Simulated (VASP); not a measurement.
# RuRh (P-6m2) in VASP: notebook

The runs below take RuRh through single point, with PBEsol.

Program: VASP 6.6.1. These are calculated values, not measurements. Logs are shortened: lines on timing, memory, paths and dates and some standing lists are left out, and cuts for length are marked.

## (1) The cell of the first run

The structure is hexagonal, space group P-6m2 (No. 187). Conventional cell: a = 2.608 Å, b = 2.608 Å, c = 4.360 Å, α = 90.00°, β = 90.00°, γ = 120.00°. Within 3.4 Å of Ru (site symmetry -6m2) lie 6 Ru at 2.61 Å and 6 Rh at 2.65 Å. Rh (site symmetry -6m2) has 6 Rh at 2.61 Å and 6 Ru at 2.65 Å within 3.4 Å.

## (2) Single point, PBEsol (biaxial strain in the a-b plane: -3.0 %)

INCAR

```
SYSTEM = RuRh
PREC = Accurate
ENCUT = 520
EDIFF = 1E-7
ISMEAR = 0
SIGMA = 0.1
LREAL = .FALSE.
LASPH = .TRUE.
NELM = 60
ALGO = Normal
ISIF = 2
LWAVE = .FALSE.
LCHARG = .FALSE.
GGA = PS
NBANDS = 22
```

KPOINTS

```
Automatic mesh
0
G
  18 18 10
  0 0 0
```

POSCAR

```
RuRh
1.0
    2.6083580681      0.0000000000      0.0000000000
   -1.3041790340      2.2589043491      0.0000000000
    0.0000000000      0.0000000000      4.3595148938
Ru Rh
1 1
Direct
    0.0000000000      0.0000000000      0.5000000000
    0.6666666667      0.3333333333      0.0000000000
```

Potentials or basis: VASP PAW PBE potentials, release 64 (Ru_pv, Rh_pv).

Launch:

```
$ cat potpaw_PBE.64/Ru_pv/POTCAR potpaw_PBE.64/Rh_pv/POTCAR > POTCAR
$ mpirun -np 1 vasp_std > vasp.out
```

OUTCAR:

```text
SYSTEM = RuRh
   PREC = Accurate
   ENCUT = 520
   EDIFF = 1E-7
   ISMEAR = 0
   LREAL = .FALSE.
   LASPH = .TRUE.
   NELM = 60
   ISIF = 2
   GGA = PS

 ion  position               nearest neighbor table
   1  0.000  0.000  0.500-   2 2.65   2 2.65   2 2.65   2 2.65   2 2.65   2 2.65
   2  0.667  0.333  0.000-   1 2.65   1 2.65   1 2.65   1 2.65   1 2.65   1 2.65

  LATTYP: Found a hexagonal cell.
 ALAT       =     2.6083580681
 C/A-ratio  =     1.6713636625

  Lattice vectors:

 A1 = (   2.6083580681,   0.0000000000,   0.0000000000)
 A2 = (  -1.3041790340,   2.2589043491,   0.0000000000)
 A3 = (   0.0000000000,   0.0000000000,   4.3595148938)

Analysis of symmetry for initial positions (statically):
=====================================================================
 Subroutine PRICEL returns:
 Original cell was already a primitive cell.

 Routine SETGRP: Setting up the symmetry group for a
 hexagonal supercell.

 Subroutine GETGRP returns: Found 12 space group operations
 (whereof 12 operations were pure point group operations)
 out of a pool of 24 trial point group operations.

The static configuration has the point symmetry D_3h.

Analysis of symmetry for dynamics (positions and initial velocities):
=====================================================================
 Subroutine PRICEL returns:
 Original cell was already a primitive cell.

 Routine SETGRP: Setting up the symmetry group for a
 hexagonal supercell.

 Subroutine GETGRP returns: Found 12 space group operations
 (whereof 12 operations were pure point group operations)
 out of a pool of 24 trial point group operations.

The dynamic configuration has the point symmetry D_3h.

 Subroutine INISYM returns: Found 12 space group operations
 (whereof 12 operations are pure point group operations),
 and found     1 'primitive' translations

----------------------------------------------------------------------------------------

                                     Primitive cell

  volume of cell :      25.6864

  direct lattice vectors                    reciprocal lattice vectors
     2.608358068  0.000000000  0.000000000     0.383382946  0.221346247  0.000000000
    -1.304179034  2.258904349  0.000000000     0.000000000  0.442692494  0.000000000
     0.000000000  0.000000000  4.359514894     0.000000000  0.000000000  0.229383320

  length of vectors
     2.608358068  2.608358068  4.359514894     0.442692494  0.442692494  0.229383320

  position of ions in fractional coordinates (direct lattice)
     0.000000000  0.000000000  0.500000000
     0.666666667  0.333333333  0.000000000

  ion indices of the primitive-cell ions
   primitive index   ion index
                 1           1
                 2           2

----------------------------------------------------------------------------------------

 KPOINTS: Automatic mesh

Automatic generation of k-mesh.
 Grid dimensions read from file:
 generate k-points for:   18   18   10

 Generating k-lattice:

  Cartesian coordinates                     Fractional coordinates (reciprocal lattice)
     0.021299053  0.012297014  0.000000000     0.055555556 -0.000000000  0.000000000
     0.000000000  0.024594027  0.000000000     0.000000000  0.055555556  0.000000000
     0.000000000  0.000000000  0.022938332     0.000000000  0.000000000  0.100000000

  Length of vectors
     0.024594027  0.024594027  0.022938332

  Shift w.r.t. Gamma in fractional coordinates (k-lattice)
     0.000000000  0.000000000  0.000000000

 Subroutine IBZKPT returns following result:
 ===========================================

 Found    222 irreducible k-points:

 Following reciprocal coordinates:
            Coordinates               Weight
  0.000000  0.000000  0.000000      1.000000
  0.055556  0.000000  0.000000      6.000000
  0.111111  0.000000  0.000000      6.000000
  0.166667  0.000000  0.000000      6.000000
  0.222222  0.000000  0.000000      6.000000
  0.277778  0.000000  0.000000      6.000000
[... 16 lines left out ...]
  0.333333  0.111111  0.000000     12.000000
  0.388889  0.111111  0.000000     12.000000
 [... further k-points ...]
   k-points           NKPTS =    222   k-points in BZ     NKDIM =    222   number of bands    NBANDS=     22
   number of dos      NEDOS =    301   number of ions     NIONS =      2
   total plane-waves  NPLWV =  12800
   dimension x,y,z NGX =    20 NGY =   20 NGZ =   32
   dimension x,y,z NGXF=    40 NGYF=   40 NGZF=   64
   ions per type =               1   1
   NGX,Y,Z   is equivalent  to a cutoff of  12.75, 12.75, 12.20 a.u.
   NGXF,Y,Z  is equivalent  to a cutoff of  25.49, 25.49, 24.41 a.u.
 SYSTEM =  RuRh
   PREC   = accura    normal or accurate (medium, high low for compatibility)
   ISTART =      0    job   : 0-new  1-cont  2-samecut
   ICHARG =      2    charge: 1-file 2-atom 10-const
   ISPIN  =      1    spin polarized calculation?
   LNONCOLLINEAR =      F non collinear calculations
   LSORBIT =      F    spin-orbit coupling
   LASPH  =      T    aspherical Exc in radial PAW
   ENCUT  =  520.0 eV  38.22 Ry    6.18 a.u.   4.85  4.85  8.11*2*pi/ulx,y,z
   NELM   =     60;   NELMIN=  2; NELMDL= -5     # of ELM steps
   EDIFF  = 0.1E-06   stopping-criterion for ELM
   LREAL  =      F    real-space projection
   EDIFFG = 0.1E-05   stopping-criterion for IOM
   NSW    =      0    number of steps for IOM
   IBRION =     -1    ionic relax: 0-MD 1-quasi-New 2-CG
   NFREE  =      0    steps in history (QN), initial steepest desc. (CG)
   ISIF   =      2    stress and relaxation
   ISYM   =      2    0-nonsym 1-usesym 2-fastsym
   POTIM  = 0.5000    time-step for ionic-motion
   TEBEG  =    0.0;   TEEND  =   0.0 temperature during run
   PSTRESS=    0.0 pullay stress
   NELECT =      29.0000    total number of electrons
   NUPDOWN=      -1.0000    fix difference up-down
   EMIN   =  10.00;   EMAX   =-10.00  energy-range for DOS
   EFERMI =   0.00;   METHOD = LEGACY
   ISMEAR =     0;   SIGMA  =   0.10  broadening in eV -4-tet -1-fermi 0-gaus
   EFERMI_NEDOS =   21; number of points for ismear=-14 and -15
   IALGO  =     38    algorithm
   IMIX   =      4    mixing-type and parameters
     AMIX     =   0.40;   BMIX     =  1.00
     AMIX_MAG =   1.60;   BMIX_MAG =  1.00
  volume/ion in A,a.u.               =      12.84        86.67
  Fermi-wavevector in a.u.,A,eV,Ry     =   1.704668  3.221355 39.537065  2.905892
  Thomas-Fermi vector in A             =   2.784029
   LORBIT       =      0    0 simple, 1 ext, 2 COOP (PROOUT), +10 PAW based schemes
   GGA     = PS    functional components
   LHFCALC =     F    Hartree Fock is set to
   AEXX    =    0.0000 exact exchange contribution
   IVDW    =     0    specifies the selected vdW correction
   LEPSILON=     F    determine dielectric tensor
   LRPA    =     F    only Hartree local field effects (RPA)
 non-spin polarized calculation
 Gauss-broadening in eV      SIGMA  =   0.10
  energy-cutoff  :      520.00
  volume of cell :       25.69
 maximum number of plane-waves:       717
 NGX is ok and might be reduce to    20
   NGX =  9   NGY =  9   NGZ = 17

 number of electron      29.0000011 magnetization

 Free energy of the ion-electron system (eV)
  ---------------------------------------------------
  ext. energy  EPLUGINS =         0.00000000
  ---------------------------------------------------
  free energy    TOTEN  =       -18.15794179 eV

  energy without entropy =      -18.14908337  energy(sigma->0) =      -18.15351258

 E-fermi :  13.5497     XC(G=0): -14.6458

 val. band max:       13.5485208467   @ k =   0.3333   0.0000   0.3000
 cond. band min:      13.5525045242   @ k =   0.2222   0.2222   0.2000
 fundamental gap:      0.0039836776
 Fermi energy:        13.5496505018

 k-point     1 :       0.0000    0.0000    0.0000
  band No.  band energies     occupation
      1     -33.6477      2.00000
      2     -33.1487      2.00000
      3     -33.1487      2.00000
      4     -29.6506      2.00000
      5     -29.0746      2.00000
      6     -29.0746      2.00000
[... 14 lines left out ...]
     21      28.9992      0.00000
     22      30.6519      0.00000

 k-point     2 :       0.0556    0.0000    0.0000
  band No.  band energies     occupation
      1     -33.6428      2.00000
      2     -33.1726      2.00000
      3     -33.1544      2.00000
      4     -29.6480      2.00000
      5     -29.1079      2.00000
      6     -29.0822      2.00000
[... 14 lines left out ...]
     21      29.2200      0.00000
     22      30.8211      0.00000

 k-point     3 :       0.1111    0.0000    0.0000
  band No.  band energies     occupation
      1     -33.6287      2.00000
      2     -33.2410      2.00000
      3     -33.1706      2.00000
      4     -29.6404      2.00000
      5     -29.2034      2.00000
      6     -29.1039      2.00000
[... 14 lines left out ...]
     21      29.7777      0.00000
     22      31.2740      0.00000

 k-point     4 :       0.1667    0.0000    0.0000
  band No.  band energies     occupation
      1     -33.6071      2.00000
      2     -33.3450      2.00000
      3     -33.1953      2.00000
      4     -29.6287      2.00000
      5     -29.3478      2.00000
      6     -29.1370      2.00000
[... 14 lines left out ...]
     21      30.1190      0.00000
     22      31.6871      0.00000

 k-point     5 :       0.2222    0.0000    0.0000
  band No.  band energies     occupation
      1     -33.5806      2.00000
      2     -33.4711      2.00000
      3     -33.2256      2.00000
      4     -29.6144      2.00000
      5     -29.5222      2.00000
      6     -29.1775      2.00000
[... 417 lines left out ...]
 k-point    22 :       0.2778    0.1111    0.0000
  band No.  band energies     occupation
      1     -33.7237      2.00000
      2     -33.5184      2.00000
      3     -33.3331      2.00000
      4     -29.8680      2.00000
      5     -29.5806      2.00000
      6     -29.3236      2.00000
[... 14 lines left out ...]
     21      25.4074      0.00000
     22      28.0361      0.00000

 k-point    23 :       0.3333    0.1111    0.0000
  band No.  band energies     occupation
      1     -33.8095      2.00000
      2     -33.4978      2.00000
      3     -33.3639      2.00000
      4     -29.9849      2.00000
      5     -29.5694      2.00000
      6     -29.3652      2.00000
[... 14 lines left out ...]
     21      24.3183      0.00000
     22      26.9972      0.00000

 k-point    24 :       0.3889    0.1111    0.0000
  band No.  band energies     occupation
      1     -33.8652      2.00000
      2     -33.4844      2.00000
      3     -33.3840      2.00000
      4     -30.0605      2.00000
      5     -29.5620      2.00000
      6     -29.3922      2.00000
[... 14 lines left out ...]
     21      25.0606      0.00000
     22      26.2451      0.00000

 [... further k-points ...]

------------------------ aborting loop because EDIFF is reached ----------------------------------------

  FORCE on cell =-STRESS in cart. coord.  units (eV):
  Direction    XX          YY          ZZ          XY          YZ          ZX
  --------------------------------------------------------------------------------------
  -------------------------------------------------------------------------------------
  Total        3.6712715      3.6712715      0.2586441      0.0000000      0.0000000      0.0000000
  in kB      228.9938787    228.9938787     16.1328072      0.0000000      0.0000000      0.0000000
  external PRESSURE =     158.0401882 kB  Pullay stress =       0.0000000 kB

 VOLUME and BASIS-vectors are now :
 -----------------------------------------------------------------------------
  energy-cutoff  :      520.00
  volume of cell :       25.69
      direct lattice vectors                 reciprocal lattice vectors
     2.608358068  0.000000000  0.000000000     0.383382946  0.221346247  0.000000000
    -1.304179034  2.258904349  0.000000000     0.000000000  0.442692494  0.000000000
     0.000000000  0.000000000  4.359514894     0.000000000  0.000000000  0.229383320

 POSITION                                       TOTAL-FORCE (eV/Angst)
 -----------------------------------------------------------------------------------
      0.00000      0.00000      2.17976        -0.000000      0.000000      0.000000
      1.30418      0.75297      0.00000         0.000000     -0.000000      0.000000
 -----------------------------------------------------------------------------------
    total drift:                                0.000000     -0.000000      0.000000

  FREE ENERGIE OF THE ION-ELECTRON SYSTEM (eV)
  ---------------------------------------------------
  free  energy   TOTEN  =       -18.1579417937 eV

  energy  without entropy=      -18.1490833657  energy(sigma->0) =      -18.15351258
```

Run time: 43 s. Hardware: 1 thread of Intel Xeon 6975P-C (Granite Rapids), shared host; peak memory 0.22 GiB.

What came out:

```yaml
Free_energy: -18.1579 eV
Pressure: 15.8 GPa
Band_gap_on_the_k_mesh: zero (an odd number of electrons rules out a gap without spin polarisation)
```

Caveat: the cell differs from its parent crystal (biaxial strain in the a-b plane: -3.0 %); the cell stands under pressure; the PAW data sets were made with another functional, which shifts forces and pressure a little.

## (3) Single point, PBEsol (biaxial strain in the a-b plane: -3.0 %, then relaxed in part)

INCAR

```
SYSTEM = RuRh
ALGO = Normal
EDIFF = 1E-6
ENCUT = 520
GGA = PS
ISIF = 2
ISMEAR = 0
LASPH = .TRUE.
LCHARG = .TRUE.
LELF = .TRUE.
LREAL = .FALSE.
LVHAR = .TRUE.
LWAVE = .FALSE.
NBANDS = 22
NELM = 80
PREC = Accurate
SIGMA = 0.1
```

KPOINTS

```
k-points
0
G
  18 18 10
  0 0 0
```

Edit POSCAR of step 2 so:

```diff
@@ -4,3 +4,3 @@
    -1.3041790340      2.2589043491      0.0000000000
-    0.0000000000      0.0000000000      4.3595148938
+    0.0000000000      0.0000000000      4.3710546742
 Ru Rh
```

Potentials or basis: VASP PAW PBE potentials, release 64 (Ru_pv, Rh_pv).

Launch:

```
$ cat potpaw_PBE.64/Ru_pv/POTCAR potpaw_PBE.64/Rh_pv/POTCAR > POTCAR
$ mpirun -np 1 vasp_std > vasp.out
```

It took 47 s on 1 thread of Intel Xeon 6975P-C (Granite Rapids), shared host; peak memory 0.23 GiB.

The run converged. Its results:

- Free energy: -18.1583 eV
- Pressure: 14.8 GPa
- Band gap on the k mesh: zero (an odd number of electrons rules out a gap without spin polarisation)

Stress tensor (GPa, compression positive):
```
22.28  0.00  0.00
 0.00 22.28  0.00
 0.00  0.00 -0.05
```

Levels at points of the mesh, in eV from the Fermi level:
```csv
k point,band 11,band 12,band 13,band 14,band 15,band 16,band 17,band 18
"(0.00, 0.00, 0.00)",-3.33,-2.43,-2.43,-1.67,-1.67,0.30,0.74,0.74
"(0.50, 0.00, 0.00)",-3.02,-2.47,-2.05,0.70,1.15,2.08,3.76,6.06
"(0.00, 0.00, 0.50)",-3.48,-3.43,-2.99,-2.99,-0.42,-0.42,0.39,0.39
"(0.50, 0.00, 0.50)",-1.87,-1.03,-0.34,0.24,0.75,2.08,2.87,3.29
```

Caveat: the cell differs from its parent crystal (biaxial strain in the a-b plane: -3.0 %, then relaxed in part); the cell stands under pressure; the PAW data sets were made with another functional, which shifts forces and pressure a little.

[end of part 1 of 2]
